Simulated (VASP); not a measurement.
# CuPd in VASP: notebook

Runs on CuPd. Level: r2SCAN. Tasks: single point.

Program: VASP 6.6.1. These are calculated values, not measurements. Logs are shortened: lines on timing, memory, paths and dates and some standing lists are left out, and cuts for length are marked.

### 1 The cell of the first run

The typed cell holds 2 atoms: a = 2.988 Å, b = 2.988 Å, c = 2.988 Å, α = 90.00°, β = 90.00°, γ = 90.00°.

### 2 Single point, r2SCAN

The input, POSCAR:

```
CuPd
1.0
    2.9880000000      0.0000000000      0.0000000000
    0.0000000000      2.9880000000      0.0000000000
    0.0000000000      0.0000000000      2.9880000000
Cu Pd
1 1
Direct
   -0.0168515886     -0.0034690723      0.0003419789
    0.4830578886      0.4965975023      0.5003653511
```

The input, INCAR.step1:

```
PREC = Accurate
ENCUT = 520
ISMEAR = -1
SIGMA = 0.05
LREAL = F
LASPH = T
NELM = 100
NBANDS = 18
GGA = PE
ALGO = Normal
EDIFF = 1E-4
LWAVE = T
LCHARG = F
```

The input, INCAR.step2:

```
PREC = Accurate
ENCUT = 520
EDIFF = 1E-6
ISMEAR = -1
SIGMA = 0.05
LREAL = F
LASPH = T
NELM = 100
ALGO = Normal
ISIF = 2
LWAVE = F
LCHARG = F
METAGGA = R2SCAN
LMIXTAU = T
NBANDS = 18
ISTART = 1
```

The input, KPOINTS:

```
regular mesh
0
Gamma
  8 8 8
```

Potentials or basis: VASP PAW PBE potentials, release 64 (Cu, Pd).

Run with:

```sh
$ cat potpaw_PBE.64/Cu/POTCAR potpaw_PBE.64/Pd/POTCAR > POTCAR
$ cp INCAR.step1 INCAR
$ mpirun -np 1 vasp_std > vasp.out
$ cp INCAR.step2 INCAR
$ mpirun -np 1 vasp_std > vasp.out
```

OUTCAR:

```text
PREC = Accurate
   ENCUT = 520
   EDIFF = 1E-6
   ISMEAR = -1
   LREAL = F
   LASPH = T
   NELM = 100
   ISIF = 2
   METAGGA = R2SCAN
   ISTART = 1

 ion  position               nearest neighbor table
   1  0.983  0.997  0.000-   2 2.59   2 2.59   2 2.59   2 2.59   2 2.59   2 2.59   2 2.59   2 2.59

   2  0.483  0.497  0.500-   1 2.59   1 2.59   1 2.59   1 2.59   1 2.59   1 2.59   1 2.59   1 2.59

  LATTYP: Found a simple cubic cell.
 ALAT       =     2.9880000000

  Lattice vectors:

 A1 = (   2.9880000000,   0.0000000000,   0.0000000000)
 A2 = (   0.0000000000,   2.9880000000,   0.0000000000)
 A3 = (   0.0000000000,   0.0000000000,   2.9880000000)

Analysis of symmetry for initial positions (statically):
=====================================================================
 Subroutine PRICEL returns:
 Original cell was already a primitive cell.

 Routine SETGRP: Setting up the symmetry group for a
 simple cubic supercell.

 Subroutine GETGRP returns: Found  1 space group operations
 (whereof  1 operations were pure point group operations)
 out of a pool of 48 trial point group operations.

The static configuration has the point symmetry C_1 .

Analysis of symmetry for dynamics (positions and initial velocities):
=====================================================================
 Subroutine PRICEL returns:
 Original cell was already a primitive cell.

 Routine SETGRP: Setting up the symmetry group for a
 simple cubic supercell.

 Subroutine GETGRP returns: Found  1 space group operations
 (whereof  1 operations were pure point group operations)
 out of a pool of 48 trial point group operations.

The dynamic configuration has the point symmetry C_1 .

 Subroutine INISYM returns: Found  1 space group operations
 (whereof  1 operations are pure point group operations),
 and found     1 'primitive' translations

----------------------------------------------------------------------------------------

                                     Primitive cell

  volume of cell :      26.6773

  direct lattice vectors                    reciprocal lattice vectors
     2.988000000  0.000000000  0.000000000     0.334672021  0.000000000  0.000000000
     0.000000000  2.988000000  0.000000000     0.000000000  0.334672021  0.000000000
     0.000000000  0.000000000  2.988000000     0.000000000  0.000000000  0.334672021

  length of vectors
     2.988000000  2.988000000  2.988000000     0.334672021  0.334672021  0.334672021

  position of ions in fractional coordinates (direct lattice)
     0.983148411  0.996530928  0.000341979
     0.483057889  0.496597502  0.500365351

  ion indices of the primitive-cell ions
   primitive index   ion index
                 1           1
                 2           2

----------------------------------------------------------------------------------------

 KPOINTS: regular mesh

Automatic generation of k-mesh.
 Grid dimensions read from file:
 generate k-points for:    8    8    8

 Generating k-lattice:

  Cartesian coordinates                     Fractional coordinates (reciprocal lattice)
     0.041834003  0.000000000  0.000000000     0.125000000  0.000000000  0.000000000
     0.000000000  0.041834003  0.000000000     0.000000000  0.125000000  0.000000000
     0.000000000  0.000000000  0.041834003     0.000000000  0.000000000  0.125000000

  Length of vectors
     0.041834003  0.041834003  0.041834003

  Shift w.r.t. Gamma in fractional coordinates (k-lattice)
     0.000000000  0.000000000  0.000000000

 Subroutine IBZKPT returns following result:
 ===========================================

 Found    260 irreducible k-points:

 Following reciprocal coordinates:
            Coordinates               Weight
  0.000000  0.000000  0.000000      1.000000
  0.125000  0.000000  0.000000      2.000000
  0.000000  0.125000  0.000000      2.000000
  0.000000  0.000000  0.125000      2.000000
  0.250000  0.000000  0.000000      2.000000
  0.000000  0.250000  0.000000      2.000000
[... 16 lines left out ...]
 -0.125000  0.250000  0.000000      2.000000
 -0.250000  0.000000  0.125000      2.000000
 [... further k-points ...]
   k-points           NKPTS =    260   k-points in BZ     NKDIM =    260   number of bands    NBANDS=     18
   number of dos      NEDOS =    301   number of ions     NIONS =      2
   total plane-waves  NPLWV =  13824
   dimension x,y,z NGX =    24 NGY =   24 NGZ =   24
   dimension x,y,z NGXF=    48 NGYF=   48 NGZF=   48
   ions per type =               1   1
   NGX,Y,Z   is equivalent  to a cutoff of  13.35, 13.35, 13.35 a.u.
   NGXF,Y,Z  is equivalent  to a cutoff of  26.71, 26.71, 26.71 a.u.
 SYSTEM =  unknown system
   PREC   = accura    normal or accurate (medium, high low for compatibility)
   ISTART =      1    job   : 0-new  1-cont  2-samecut
   ICHARG =      0    charge: 1-file 2-atom 10-const
   ISPIN  =      1    spin polarized calculation?
   LNONCOLLINEAR =      F non collinear calculations
   LSORBIT =      F    spin-orbit coupling
   LASPH  =      T    aspherical Exc in radial PAW
   ENCUT  =  520.0 eV  38.22 Ry    6.18 a.u.   5.56  5.56  5.56*2*pi/ulx,y,z
   NELM   =    100;   NELMIN=  2; NELMDL=  0     # of ELM steps
   EDIFF  = 0.1E-05   stopping-criterion for ELM
   LREAL  =      F    real-space projection
   EDIFFG = 0.1E-04   stopping-criterion for IOM
   NSW    =      0    number of steps for IOM
   IBRION =     -1    ionic relax: 0-MD 1-quasi-New 2-CG
   NFREE  =      0    steps in history (QN), initial steepest desc. (CG)
   ISIF   =      2    stress and relaxation
   ISYM   =      2    0-nonsym 1-usesym 2-fastsym
   POTIM  = 0.5000    time-step for ionic-motion
   TEBEG  =    0.0;   TEEND  =   0.0 temperature during run
   PSTRESS=    0.0 pullay stress
   NELECT =      21.0000    total number of electrons
   NUPDOWN=      -1.0000    fix difference up-down
   EMIN   =  10.00;   EMAX   =-10.00  energy-range for DOS
   EFERMI =   0.00;   METHOD = LEGACY
   ISMEAR =    -1;   SIGMA  =   0.05  broadening in eV -4-tet -1-fermi 0-gaus
   EFERMI_NEDOS =   21; number of points for ismear=-14 and -15
   IALGO  =     38    algorithm
   IMIX   =      4    mixing-type and parameters
     AMIX     =   0.40;   BMIX     =  1.00
     AMIX_MAG =   1.60;   BMIX_MAG =  1.00
  volume/ion in A,a.u.               =      13.34        90.01
  Fermi-wavevector in a.u.,A,eV,Ry     =   1.511590  2.856491 31.088010  2.284904
  Thomas-Fermi vector in A             =   2.621627
   LORBIT       =      0    0 simple, 1 ext, 2 COOP (PROOUT), +10 PAW based schemes
   METAGGA = R2SCAN    functional components
   LHFCALC =     F    Hartree Fock is set to
   AEXX    =    0.0000 exact exchange contribution
   IVDW    =     0    specifies the selected vdW correction
   LEPSILON=     F    determine dielectric tensor
   LRPA    =     F    only Hartree local field effects (RPA)
 non-spin polarized calculation
  energy-cutoff  :      520.00
  volume of cell :       26.68
 maximum number of plane-waves:       739
 NGX is ok and might be reduce to    24
   NGX = 11   NGY = 11   NGZ = 11

 number of electron      21.0000013 magnetization

 Free energy of the ion-electron system (eV)
  ---------------------------------------------------
  ext. energy  EPLUGINS =         0.00000000
  ---------------------------------------------------
  free energy    TOTEN  =       -34.04531351 eV

  energy without entropy =      -34.03305837  energy(sigma->0) =      -34.03918594

 E-fermi :   8.1481     XC(G=0): -13.8872

 val. band max:        8.1454297513   @ k =  -0.3750   0.3750   0.0000
 cond. band min:       8.1715660195   @ k =   0.0000   0.5000   0.5000
 fundamental gap:      0.0261362682
 Fermi energy:         8.1480706592

 k-point     1 :       0.0000    0.0000    0.0000
  band No.  band energies     occupation
      1       0.2939      2.00000
      2       3.5208      2.00000
      3       3.5208      2.00000
      4       5.6846      2.00000
      5       5.6846      2.00000
      6       5.6846      2.00000
[... 10 lines left out ...]
     17      25.9888      0.00000
     18      31.3125      0.00000

 k-point     2 :       0.1250    0.0000    0.0000
  band No.  band energies     occupation
      1       0.6033      2.00000
      2       3.6430      2.00000
      3       3.6757      2.00000
      4       5.6832      2.00000
      5       5.6832      2.00000
      6       5.7639      2.00000
[... 10 lines left out ...]
     17      27.6664      0.00000
     18      30.6966      0.00000

 k-point     3 :       0.0000    0.1250    0.0000
  band No.  band energies     occupation
      1       0.6033      2.00000
      2       3.6430      2.00000
      3       3.6757      2.00000
      4       5.6832      2.00000
      5       5.6832      2.00000
      6       5.7639      2.00000
[... 10 lines left out ...]
     17      27.6664      0.00000
     18      30.6966      0.00000

 k-point     4 :       0.0000    0.0000    0.1250
  band No.  band energies     occupation
      1       0.6033      2.00000
      2       3.6430      2.00000
      3       3.6757      2.00000
      4       5.6832      2.00000
      5       5.6832      2.00000
      6       5.7639      2.00000
[... 375 lines left out ...]
      4       5.4404      2.00000
      5       5.6462      2.00000
      6       6.3008      2.00000
[... 10 lines left out ...]
     17      27.7847      0.00000
     18      29.8699      0.00000

 k-point    23 :      -0.1250    0.2500    0.0000
  band No.  band energies     occupation
      1       1.7361      2.00000
      2       4.0465      2.00000
      3       4.2197      2.00000
      4       5.4405      2.00000
      5       5.6462      2.00000
      6       6.3008      2.00000
[... 10 lines left out ...]
     17      27.7847      0.00000
     18      29.8698      0.00000

 k-point    24 :      -0.2500    0.0000    0.1250
  band No.  band energies     occupation
      1       1.7361      2.00000
      2       4.0464      2.00000
      3       4.2197      2.00000
      4       5.4404      2.00000
      5       5.6462      2.00000
      6       6.3008      2.00000
[... 10 lines left out ...]
     17      27.7848      0.00000
     18      29.8699      0.00000

 [... further k-points ...]

------------------------ aborting loop because EDIFF is reached ----------------------------------------

  FORCE on cell =-STRESS in cart. coord.  units (eV):
  Direction    XX          YY          ZZ          XY          YZ          ZX
  --------------------------------------------------------------------------------------
  -------------------------------------------------------------------------------------
  Total       -0.1079977     -0.1078847     -0.1074705      0.0006384      0.0000708     -0.0000795
  in kB       -6.4860964     -6.4793058     -6.4544302      0.0383380      0.0042534     -0.0047751
  external PRESSURE =      -6.4732775 kB  Pullay stress =       0.0000000 kB

 VOLUME and BASIS-vectors are now :
 -----------------------------------------------------------------------------
  energy-cutoff  :      520.00
  volume of cell :       26.68
      direct lattice vectors                 reciprocal lattice vectors
     2.988000000  0.000000000  0.000000000     0.334672021  0.000000000  0.000000000
     0.000000000  2.988000000  0.000000000     0.000000000  0.334672021  0.000000000
     0.000000000  0.000000000  2.988000000     0.000000000  0.000000000  0.334672021

 POSITION                                       TOTAL-FORCE (eV/Angst)
 -----------------------------------------------------------------------------------
      2.93765      2.97763      0.00102        -0.007347      0.006536     -0.000172
      1.44338      1.48383      1.49509         0.007347     -0.006536      0.000172
 -----------------------------------------------------------------------------------
    total drift:                               -0.011412      0.010734     -0.001322

  FREE ENERGIE OF THE ION-ELECTRON SYSTEM (eV)
  ---------------------------------------------------
  free  energy   TOTEN  =       -34.0453135093 eV

  energy  without entropy=      -34.0330583703  energy(sigma->0) =      -34.03918594
```

Wall time 4 min (1 thread of AMD EPYC 9R45 (Zen 5), shared host); peak memory 0.22 GiB.

What came out:

| Item | Value |
| --- | --- |
| Free energy | -34.0453 eV |
| Pressure | -0.6 GPa |
| Largest force | 0.010 eV/Å |
| Band gap on the k mesh | zero (an odd number of electrons rules out a gap without spin polarisation) |

Forces in eV/Å, atoms in the order of the input:
```
Cu  -0.007  0.007  0.000
Pd   0.007 -0.007  0.000
```

Caveat: the PAW data sets were made with another functional, which shifts forces and pressure a little.

### 3 Single point, r2SCAN

The input, POSCAR:

```
CuPd
1.0
    2.9880000000      0.0000000000      0.0000000000
    0.0000000000      2.9880000000      0.0000000000
    0.0000000000      0.0000000000      2.9880000000
Cu Pd
1 1
Direct
   -0.0168906945     -0.0034495867      0.0004053263
    0.4830969945      0.4965780167      0.5003020037
```

The input, INCAR.step1:

```
SYSTEM = CuPd
PREC = Accurate
ENCUT = 520
ISMEAR = -1
SIGMA = 0.05
LREAL = .FALSE.
LASPH = .TRUE.
NELM = 100
NBANDS = 18
GGA = PE
ALGO = Normal
EDIFF = 1E-4
LWAVE = .TRUE.
LCHARG = .FALSE.
```

The input, INCAR.step2:

```
SYSTEM = CuPd
PREC = Accurate
ENCUT = 520
EDIFF = 1E-6
ISMEAR = -1
SIGMA = 0.05
LREAL = .FALSE.
LASPH = .TRUE.
NELM = 100
ALGO = Normal
ISIF = 2
LWAVE = .FALSE.
LCHARG = .FALSE.
METAGGA = R2SCAN
LMIXTAU = .TRUE.
NBANDS = 18
ISTART = 1
```

The input, KPOINTS:

```
regular mesh
0
G
  8 8 8
  0 0 0
```

Potentials or basis: VASP PAW PBE potentials, release 64 (Cu, Pd).

Run with:

```sh
$ cat potpaw_PBE.64/Cu/POTCAR potpaw_PBE.64/Pd/POTCAR > POTCAR
$ cp INCAR.step1 INCAR
$ mpirun -np 1 vasp_std > vasp.out
$ cp INCAR.step2 INCAR
$ mpirun -np 1 vasp_std > vasp.out
```

Wall time 4.8 min (1 thread of AMD EPYC 9R45 (Zen 5), shared host); peak memory 0.22 GiB.

The run converged. Its results:

```
Free energy            : -34.0453 eV
Pressure               : -0.6 GPa
Largest force          : 0.009 eV/Å
Band gap on the k mesh : zero (an odd number of electrons rules out a gap without spin polarisation)
```

Forces on the atoms (eV/Å):
```
Cu  -0.006  0.006 -0.003
Pd   0.006 -0.006  0.003
```

Levels at points of the mesh, in eV from the Fermi level:
```csv
k point,band 8,band 9,band 10,band 11,band 12,band 13,band 14,band 15
"(0.00, 0.00, 0.00)",-1.15,-0.12,-0.12,-0.12,9.53,9.53,9.53,16.60
"(0.50, 0.00, 0.00)",-1.98,-1.62,-1.02,-0.59,1.24,15.22,16.72,16.72
"(0.00, 0.50, 0.00)",-1.98,-1.62,-1.02,-0.59,1.24,15.22,16.72,16.72
"(0.00, 0.00, 0.50)",-1.98,-1.62,-1.02,-0.59,1.24,15.22,16.72,16.72
"(0.50, 0.50, 0.00)",-0.24,0.02,0.02,1.06,1.06,7.19,7.27,16.38
"(0.00, 0.50, 0.50)",-0.24,0.02,0.02,1.06,1.06,7.19,7.27,16.38
"(0.50, 0.00, 0.50)",-0.24,0.02,0.02,1.06,1.06,7.19,7.27,16.38
"(0.50, 0.50, 0.50)",-1.30,-0.18,-0.18,6.97,8.36,8.36,8.36,9.78
```

Caveat: the PAW data sets were made with another functional, which shifts forces and pressure a little.

The gap in the log of VASP goes by the Fermi energy; the results here count the filled bands.